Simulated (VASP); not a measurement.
# NbRu (P4/mmm) in VASP: relaxation of shape and atoms at fixed volume with r2SCAN

Aim: the relaxation of shape and atoms at fixed volume of NbRu with r2SCAN.

Program: VASP 6.6.1. These are calculated values, not measurements. Logs are shortened: lines on timing, memory, paths and dates and some standing lists are left out, and cuts for length are marked.

**1. The cell of the first run**

The structure is tetragonal, space group P4/mmm (No. 123). Conventional cell: a = 3.108 Å, b = 3.108 Å, c = 3.463 Å, α = 90.00°, β = 90.00°, γ = 90.00°. Nb (site symmetry 4/mmm) has 8 Ru at 2.80 Å and 6 Nb at 3.11 to 3.46 Å within 3.7 Å. Within 3.7 Å of Ru (site symmetry 4/mmm) lie 8 Nb at 2.80 Å and 6 Ru at 3.11 to 3.46 Å.

**2. Relaxation of shape and atoms at fixed volume, r2SCAN (16.73 Å³/atom)**

Input file POSCAR:

```
NbRu
1.0
    3.1077803887      0.0000000000      0.0000000000
    0.0000000000      3.1077803887      0.0000000000
    0.0000000000      0.0000000000      3.4634081569
Nb Ru
1 1
Direct
    0.0000000000      0.0000000000      0.0000000000
    0.5000000000      0.5000000000      0.5000000000
```

Input file INCAR.step1:

```
  ALGO = Normal
  EDIFF = 1E-4
  ENCUT = 600
  GGA = PE
  ISMEAR = 0
  LASPH = True
  LCHARG = False
  LREAL = False
  LWAVE = True
  NELM = 60
  PREC = Accurate
  SIGMA = 0.1
```

Input file INCAR.step2:

```
  ALGO = Normal
  EDIFF = 1E-7
  EDIFFG = -0.01
  ENCUT = 600
  IBRION = 2
  ISIF = 4
  ISMEAR = 0
  ISTART = 1
  LASPH = True
  LCHARG = False
  LMIXTAU = True
  LREAL = False
  LWAVE = False
  METAGGA = R2SCAN
  NELM = 60
  NSW = 50
  PREC = Accurate
  SIGMA = 0.1
```

Input file KPOINTS:

```
k-points
0
Gamma
  14 14 12
```

Potentials or basis: VASP PAW PBE potentials, release 64 (Nb_sv, Ru_pv).

Run with:

```sh
> cat potpaw_PBE.64/Nb_sv/POTCAR potpaw_PBE.64/Ru_pv/POTCAR > POTCAR
> cp INCAR.step1 INCAR
> mpirun -np 1 vasp_std > vasp.out
> cp INCAR.step2 INCAR
> mpirun -np 1 vasp_std > vasp.out
```

OUTCAR:

```text
EDIFF = 1E-7
   EDIFFG = -0.01
   ENCUT = 600
   IBRION = 2
   ISIF = 4
   ISMEAR = 0
   ISTART = 1
   LASPH = True
   LREAL = False
   METAGGA = R2SCAN
   NELM = 60
   NSW = 50
   PREC = Accurate

 ion  position               nearest neighbor table
   1  0.000  0.000  0.000-   2 2.80   2 2.80   2 2.80   2 2.80   2 2.80   2 2.80   2 2.80   2 2.80

   2  0.500  0.500  0.500-   1 2.80   1 2.80   1 2.80   1 2.80   1 2.80   1 2.80   1 2.80   1 2.80

  LATTYP: Found a simple tetragonal cell.
 ALAT       =     3.1077803887
 C/A-ratio  =     1.1144314346

  Lattice vectors:

 A1 = (   3.1077803887,   0.0000000000,   0.0000000000)
 A2 = (   0.0000000000,   3.1077803887,   0.0000000000)
 A3 = (   0.0000000000,   0.0000000000,   3.4634081569)

Analysis of symmetry for initial positions (statically):
=====================================================================
 Subroutine PRICEL returns:
 Original cell was already a primitive cell.

 Routine SETGRP: Setting up the symmetry group for a
 simple tetragonal supercell.

 Subroutine GETGRP returns: Found 16 space group operations
 (whereof 16 operations were pure point group operations)
 out of a pool of 16 trial point group operations.

The static configuration has the point symmetry D_4h.

Analysis of symmetry for dynamics (positions and initial velocities):
=====================================================================
 Subroutine PRICEL returns:
 Original cell was already a primitive cell.

 Routine SETGRP: Setting up the symmetry group for a
 simple tetragonal supercell.

 Subroutine GETGRP returns: Found 16 space group operations
 (whereof 16 operations were pure point group operations)
 out of a pool of 16 trial point group operations.

The dynamic configuration has the point symmetry D_4h.

 Subroutine INISYM returns: Found 16 space group operations
 (whereof 16 operations are pure point group operations),
 and found     1 'primitive' translations

----------------------------------------------------------------------------------------

                                     Primitive cell

  volume of cell :      33.4506

  direct lattice vectors                    reciprocal lattice vectors
     3.107780389  0.000000000  0.000000000     0.321773058  0.000000000  0.000000000
     0.000000000  3.107780389  0.000000000     0.000000000  0.321773058  0.000000000
     0.000000000  0.000000000  3.463408157     0.000000000  0.000000000  0.288732934

  length of vectors
     3.107780389  3.107780389  3.463408157     0.321773058  0.321773058  0.288732934

  position of ions in fractional coordinates (direct lattice)
     0.000000000  0.000000000  0.000000000
     0.500000000  0.500000000  0.500000000

  ion indices of the primitive-cell ions
   primitive index   ion index
                 1           1
                 2           2

----------------------------------------------------------------------------------------

 KPOINTS: k-points

Automatic generation of k-mesh.
 Grid dimensions read from file:
 generate k-points for:   14   14   12

 Generating k-lattice:

  Cartesian coordinates                     Fractional coordinates (reciprocal lattice)
     0.022983790  0.000000000  0.000000000     0.071428571  0.000000000  0.000000000
     0.000000000  0.022983790  0.000000000     0.000000000  0.071428571  0.000000000
     0.000000000  0.000000000  0.024061078     0.000000000  0.000000000  0.083333333

  Length of vectors
     0.022983790  0.022983790  0.024061078

  Shift w.r.t. Gamma in fractional coordinates (k-lattice)
     0.000000000  0.000000000  0.000000000

 Subroutine IBZKPT returns following result:
 ===========================================

 Found    252 irreducible k-points:

 Following reciprocal coordinates:
            Coordinates               Weight
  0.000000  0.000000  0.000000      1.000000
  0.071429  0.000000  0.000000      4.000000
  0.142857  0.000000  0.000000      4.000000
  0.214286  0.000000  0.000000      4.000000
  0.285714  0.000000  0.000000      4.000000
  0.357143  0.000000  0.000000      4.000000
[... 16 lines left out ...]
  0.285714  0.214286  0.000000      8.000000
  0.357143  0.214286  0.000000      8.000000
 [... further k-points ...]
   k-points           NKPTS =    252   k-points in BZ     NKDIM =    252   number of bands    NBANDS=     17
   number of dos      NEDOS =    301   number of ions     NIONS =      2
   total plane-waves  NPLWV =  21952
   dimension x,y,z NGX =    28 NGY =   28 NGZ =   28
   dimension x,y,z NGXF=    56 NGYF=   56 NGZF=   56
   ions per type =               1   1
   NGX,Y,Z   is equivalent  to a cutoff of  14.98, 14.98, 13.44 a.u.
   NGXF,Y,Z  is equivalent  to a cutoff of  29.96, 29.96, 26.88 a.u.
 SYSTEM =  unknown system
   PREC   = accura    normal or accurate (medium, high low for compatibility)
   ISTART =      1    job   : 0-new  1-cont  2-samecut
   ICHARG =      0    charge: 1-file 2-atom 10-const
   ISPIN  =      1    spin polarized calculation?
   LNONCOLLINEAR =      F non collinear calculations
   LSORBIT =      F    spin-orbit coupling
   LASPH  =      T    aspherical Exc in radial PAW
   ENCUT  =  600.0 eV  44.10 Ry    6.64 a.u.   6.21  6.21  6.92*2*pi/ulx,y,z
   NELM   =     60;   NELMIN=  2; NELMDL=  0     # of ELM steps
   EDIFF  = 0.1E-06   stopping-criterion for ELM
   LREAL  =      F    real-space projection
   EDIFFG = -.1E-01   stopping-criterion for IOM
   NSW    =     50    number of steps for IOM
   IBRION =      2    ionic relax: 0-MD 1-quasi-New 2-CG
   NFREE  =      1    steps in history (QN), initial steepest desc. (CG)
   ISIF   =      4    stress and relaxation
   ISYM   =      2    0-nonsym 1-usesym 2-fastsym
   POTIM  = 0.5000    time-step for ionic-motion
   TEBEG  =    0.0;   TEEND  =   0.0 temperature during run
   PSTRESS=    0.0 pullay stress
   NELECT =      27.0000    total number of electrons
   NUPDOWN=      -1.0000    fix difference up-down
   EMIN   =  10.00;   EMAX   =-10.00  energy-range for DOS
   EFERMI =   0.00;   METHOD = LEGACY
   ISMEAR =     0;   SIGMA  =   0.10  broadening in eV -4-tet -1-fermi 0-gaus
   EFERMI_NEDOS =   21; number of points for ismear=-14 and -15
   IALGO  =     38    algorithm
   IMIX   =      4    mixing-type and parameters
     AMIX     =   0.40;   BMIX     =  1.00
     AMIX_MAG =   1.60;   BMIX_MAG =  1.00
  volume/ion in A,a.u.               =      16.73       112.87
  Fermi-wavevector in a.u.,A,eV,Ry     =   1.524268  2.880449 31.611677  2.323393
  Thomas-Fermi vector in A             =   2.632598
   LORBIT       =      0    0 simple, 1 ext, 2 COOP (PROOUT), +10 PAW based schemes
   METAGGA = R2SCAN    functional components
   LHFCALC =     F    Hartree Fock is set to
   AEXX    =    0.0000 exact exchange contribution
   IVDW    =     0    specifies the selected vdW correction
   LEPSILON=     F    determine dielectric tensor
   LRPA    =     F    only Hartree local field effects (RPA)
 conjugate gradient relaxation of ions
 non-spin polarized calculation
 Gauss-broadening in eV      SIGMA  =   0.10
  energy-cutoff  :      600.00
  volume of cell :       33.45
 maximum number of plane-waves:      1148
 NGX is ok and might be reduce to    28
   NGX = 13   NGY = 13   NGZ = 13

 number of electron      26.9999998 magnetization

 Free energy of the ion-electron system (eV)
  ---------------------------------------------------
  ext. energy  EPLUGINS =         0.00000000
  ---------------------------------------------------
  free energy    TOTEN  =       -50.66964248 eV

  energy without entropy =      -50.65856081  energy(sigma->0) =      -50.66410165

 E-fermi :  11.5296     XC(G=0): -14.0446

 val. band max:       11.5277859655   @ k =   0.3571   0.0000   0.3333
 cond. band min:      11.5298126464   @ k =   0.4286   0.1429   0.4167
 fundamental gap:      0.0020266809
 Fermi energy:        11.5296420222

 k-point     1 :       0.0000    0.0000    0.0000
  band No.  band energies     occupation
      1     -45.8789      2.00000
      2     -32.6431      2.00000
      3     -32.6080      2.00000
      4     -32.6080      2.00000
      5     -21.0875      2.00000
      6     -20.9482      2.00000
[... 9 lines left out ...]
     16      15.0039      0.00000
     17      15.1123      0.00000

 k-point     2 :       0.0714    0.0000    0.0000
  band No.  band energies     occupation
      1     -45.8769      2.00000
      2     -32.6421      2.00000
      3     -32.6145      2.00000
      4     -32.6072      2.00000
      5     -21.0867      2.00000
      6     -20.9732      2.00000
[... 9 lines left out ...]
     16      14.6370      0.00000
     17      14.7564      0.00000

 k-point     3 :       0.1429    0.0000    0.0000
  band No.  band energies     occupation
      1     -45.8714      2.00000
      2     -32.6391      2.00000
      3     -32.6329      2.00000
      4     -32.6049      2.00000
      5     -21.0845      2.00000
      6     -21.0430      2.00000
[... 9 lines left out ...]
     16      13.7200      0.00000
     17      14.1624      0.00000

 k-point     4 :       0.2143    0.0000    0.0000
  band No.  band energies     occupation
      1     -45.8634      2.00000
      2     -32.6592      2.00000
      3     -32.6349      2.00000
      4     -32.6016      2.00000
      5     -21.1425      2.00000
      6     -21.0814      2.00000
[... 9 lines left out ...]
     16      13.0184      0.00000
     17      13.4607      0.00000

 k-point     5 :       0.2857    0.0000    0.0000
  band No.  band energies     occupation
      1     -45.8545      2.00000
      2     -32.6883      2.00000
      3     -32.6301      2.00000
      4     -32.5979      2.00000
      5     -21.2514      2.00000
      6     -21.0779      2.00000
[... 9 lines left out ...]
     16      12.8038      0.00000
     17      13.2441      0.00000

 k-point     6 :       0.3571    0.0000    0.0000
  band No.  band energies     occupation
      1     -45.8465      2.00000
      2     -32.7144      2.00000
      3     -32.6258      2.00000
      4     -32.5946      2.00000
      5     -21.3480      2.00000
      6     -21.0747      2.00000
[... 9 lines left out ...]
     16      12.2767      0.00000
     17      13.4262      0.00000

 k-point     7 :       0.4286    0.0000    0.0000
  band No.  band energies     occupation
      1     -45.8409      2.00000
      2     -32.7324      2.00000
      3     -32.6229      2.00000
      4     -32.5923      2.00000
      5     -21.4142      2.00000
      6     -21.0725      2.00000
[... 9 lines left out ...]
     16      11.9342      0.00000
     17      13.4189      0.00000

 k-point     8 :       0.5000    0.0000    0.0000
  band No.  band energies     occupation
      1     -45.8389      2.00000
      2     -32.7388      2.00000
      3     -32.6218      2.00000
      4     -32.5915      2.00000
      5     -21.4376      2.00000
      6     -21.0717      2.00000
[... 9 lines left out ...]
     16      11.8149      0.00005
     17      13.3626      0.00000
[... 203 lines left out ...]
      1     -45.8382      2.00000
      2     -32.7142      2.00000
      3     -32.6228      2.00000
      4     -32.6223      2.00000
      5     -21.3327      2.00000
      6     -21.0658      2.00000
[... 9 lines left out ...]
     16      12.2354      0.00000
     17      13.4704      0.00000

 k-point    20 :       0.4286    0.1429    0.0000
  band No.  band energies     occupation
      1     -45.8325      2.00000
      2     -32.7327      2.00000
      3     -32.6206      2.00000
      4     -32.6200      2.00000
      5     -21.3968      2.00000
      6     -21.0626      2.00000
[... 9 lines left out ...]
     16      12.2205      0.00000
     17      13.6345      0.00000

 k-point    21 :       0.5000    0.1429    0.0000
  band No.  band energies     occupation
      1     -45.8305      2.00000
      2     -32.7393      2.00000
      3     -32.6200      2.00000
      4     -32.6190      2.00000
      5     -21.4195      2.00000
      6     -21.0614      2.00000
[... 9 lines left out ...]
     16      12.3387      0.00000
     17      13.6511      0.00000

 k-point    22 :       0.2143    0.2143    0.0000
  band No.  band energies     occupation
      1     -45.8472      2.00000
      2     -32.6599      2.00000
      3     -32.6515      2.00000
      4     -32.6276      2.00000
      5     -21.1381      2.00000
      6     -21.1053      2.00000
[... 9 lines left out ...]
     16      12.4095      0.00000
     17      12.8701      0.00000

 k-point    23 :       0.2857    0.2143    0.0000
  band No.  band energies     occupation
      1     -45.8378      2.00000
      2     -32.6870      2.00000
      3     -32.6531      2.00000
      4     -32.6234      2.00000
      5     -21.2267      2.00000
      6     -21.1075      2.00000
[... 9 lines left out ...]
     16      12.5121      0.00000
     17      13.0409      0.00000

 k-point    24 :       0.3571    0.2143    0.0000
  band No.  band energies     occupation
      1     -45.8294      2.00000
      2     -32.7141      2.00000
      3     -32.6517      2.00000
      4     -32.6196      2.00000
      5     -21.3165      2.00000
      6     -21.0983      2.00000
[... 9 lines left out ...]
     16      12.6319      0.00000
     17      13.4246      0.00000

 [... further k-points ...]
[... 5 lines left out ...]
  --------------------------------------------------------------------------------------
  -------------------------------------------------------------------------------------
  Total       -2.6349344     -2.6349344     -2.6344426      0.0000000      0.0000000      0.0000000
  in kB     -126.2048584   -126.2048584   -126.1813040      0.0000000      0.0000000      0.0000000
  external PRESSURE =    -126.1970069 kB  Pullay stress =       0.0000000 kB

 VOLUME and BASIS-vectors are now :
 -----------------------------------------------------------------------------
  energy-cutoff  :      600.00
  volume of cell :       33.45
      direct lattice vectors                 reciprocal lattice vectors
     3.107780389  0.000000000  0.000000000     0.321773058  0.000000000  0.000000000
     0.000000000  3.107780389  0.000000000     0.000000000  0.321773058  0.000000000
     0.000000000  0.000000000  3.463408157     0.000000000  0.000000000  0.288732934

 POSITION                                       TOTAL-FORCE (eV/Angst)
 -----------------------------------------------------------------------------------
      0.00000      0.00000      0.00000         0.000000      0.000000      0.000000
      1.55389      1.55389      1.73170         0.000000      0.000000      0.000000
 -----------------------------------------------------------------------------------
    total drift:                                0.000000      0.000000      0.000000

  FREE ENERGIE OF THE ION-ELECTRON SYSTEM (eV)
  ---------------------------------------------------
  free  energy   TOTEN  =       -50.6696424779 eV

  energy  without entropy=      -50.6585608148  energy(sigma->0) =      -50.66410165

 reached required accuracy - stopping structural energy minimisation
```

Run time: 14 min. Hardware: 1 thread of Oxide Virtual Turin-like, shared host; peak memory 0.29 GiB.

What came out:

| Property | Result |
| --- | --- |
| Free energy | -50.6696 eV |
| Pressure after relaxing | -12.6 GPa |
| Band gap on the k mesh | zero (an odd number of electrons rules out a gap without spin polarisation) |

Final structure:
```xyz
2
Lattice="3.1078 0.0000 0.0000 0.0000 3.1078 0.0000 0.0000 0.0000 3.4634" Properties=species:S:1:pos:R:3 pbc="T T T"
Nb    0.0000    0.0000    0.0000
Ru    1.5539    1.5539    1.7317
```

Levels at points of the mesh, in eV from the Fermi level:
```csv
k point,band 11,band 12,band 13,band 14,band 15,band 16
"(0.00, 0.00, 0.00)",-2.25,-2.25,-1.42,0.36,1.62,3.47
"(0.50, 0.00, 0.00)",-2.45,-1.88,-1.86,-1.14,-0.82,0.29
"(0.50, 0.50, 0.00)",-4.34,0.46,1.14,1.66,1.66,2.54
"(0.00, 0.00, 0.50)",-2.38,-1.69,-1.69,-0.80,0.15,0.51
"(0.50, 0.00, 0.50)",-3.23,-0.72,0.65,0.80,0.83,0.93
"(0.50, 0.50, 0.50)",-3.06,-2.51,-2.51,-0.20,0.49,3.09
```

Caveat: the PAW data sets were made with another functional, which shifts forces and pressure a little.
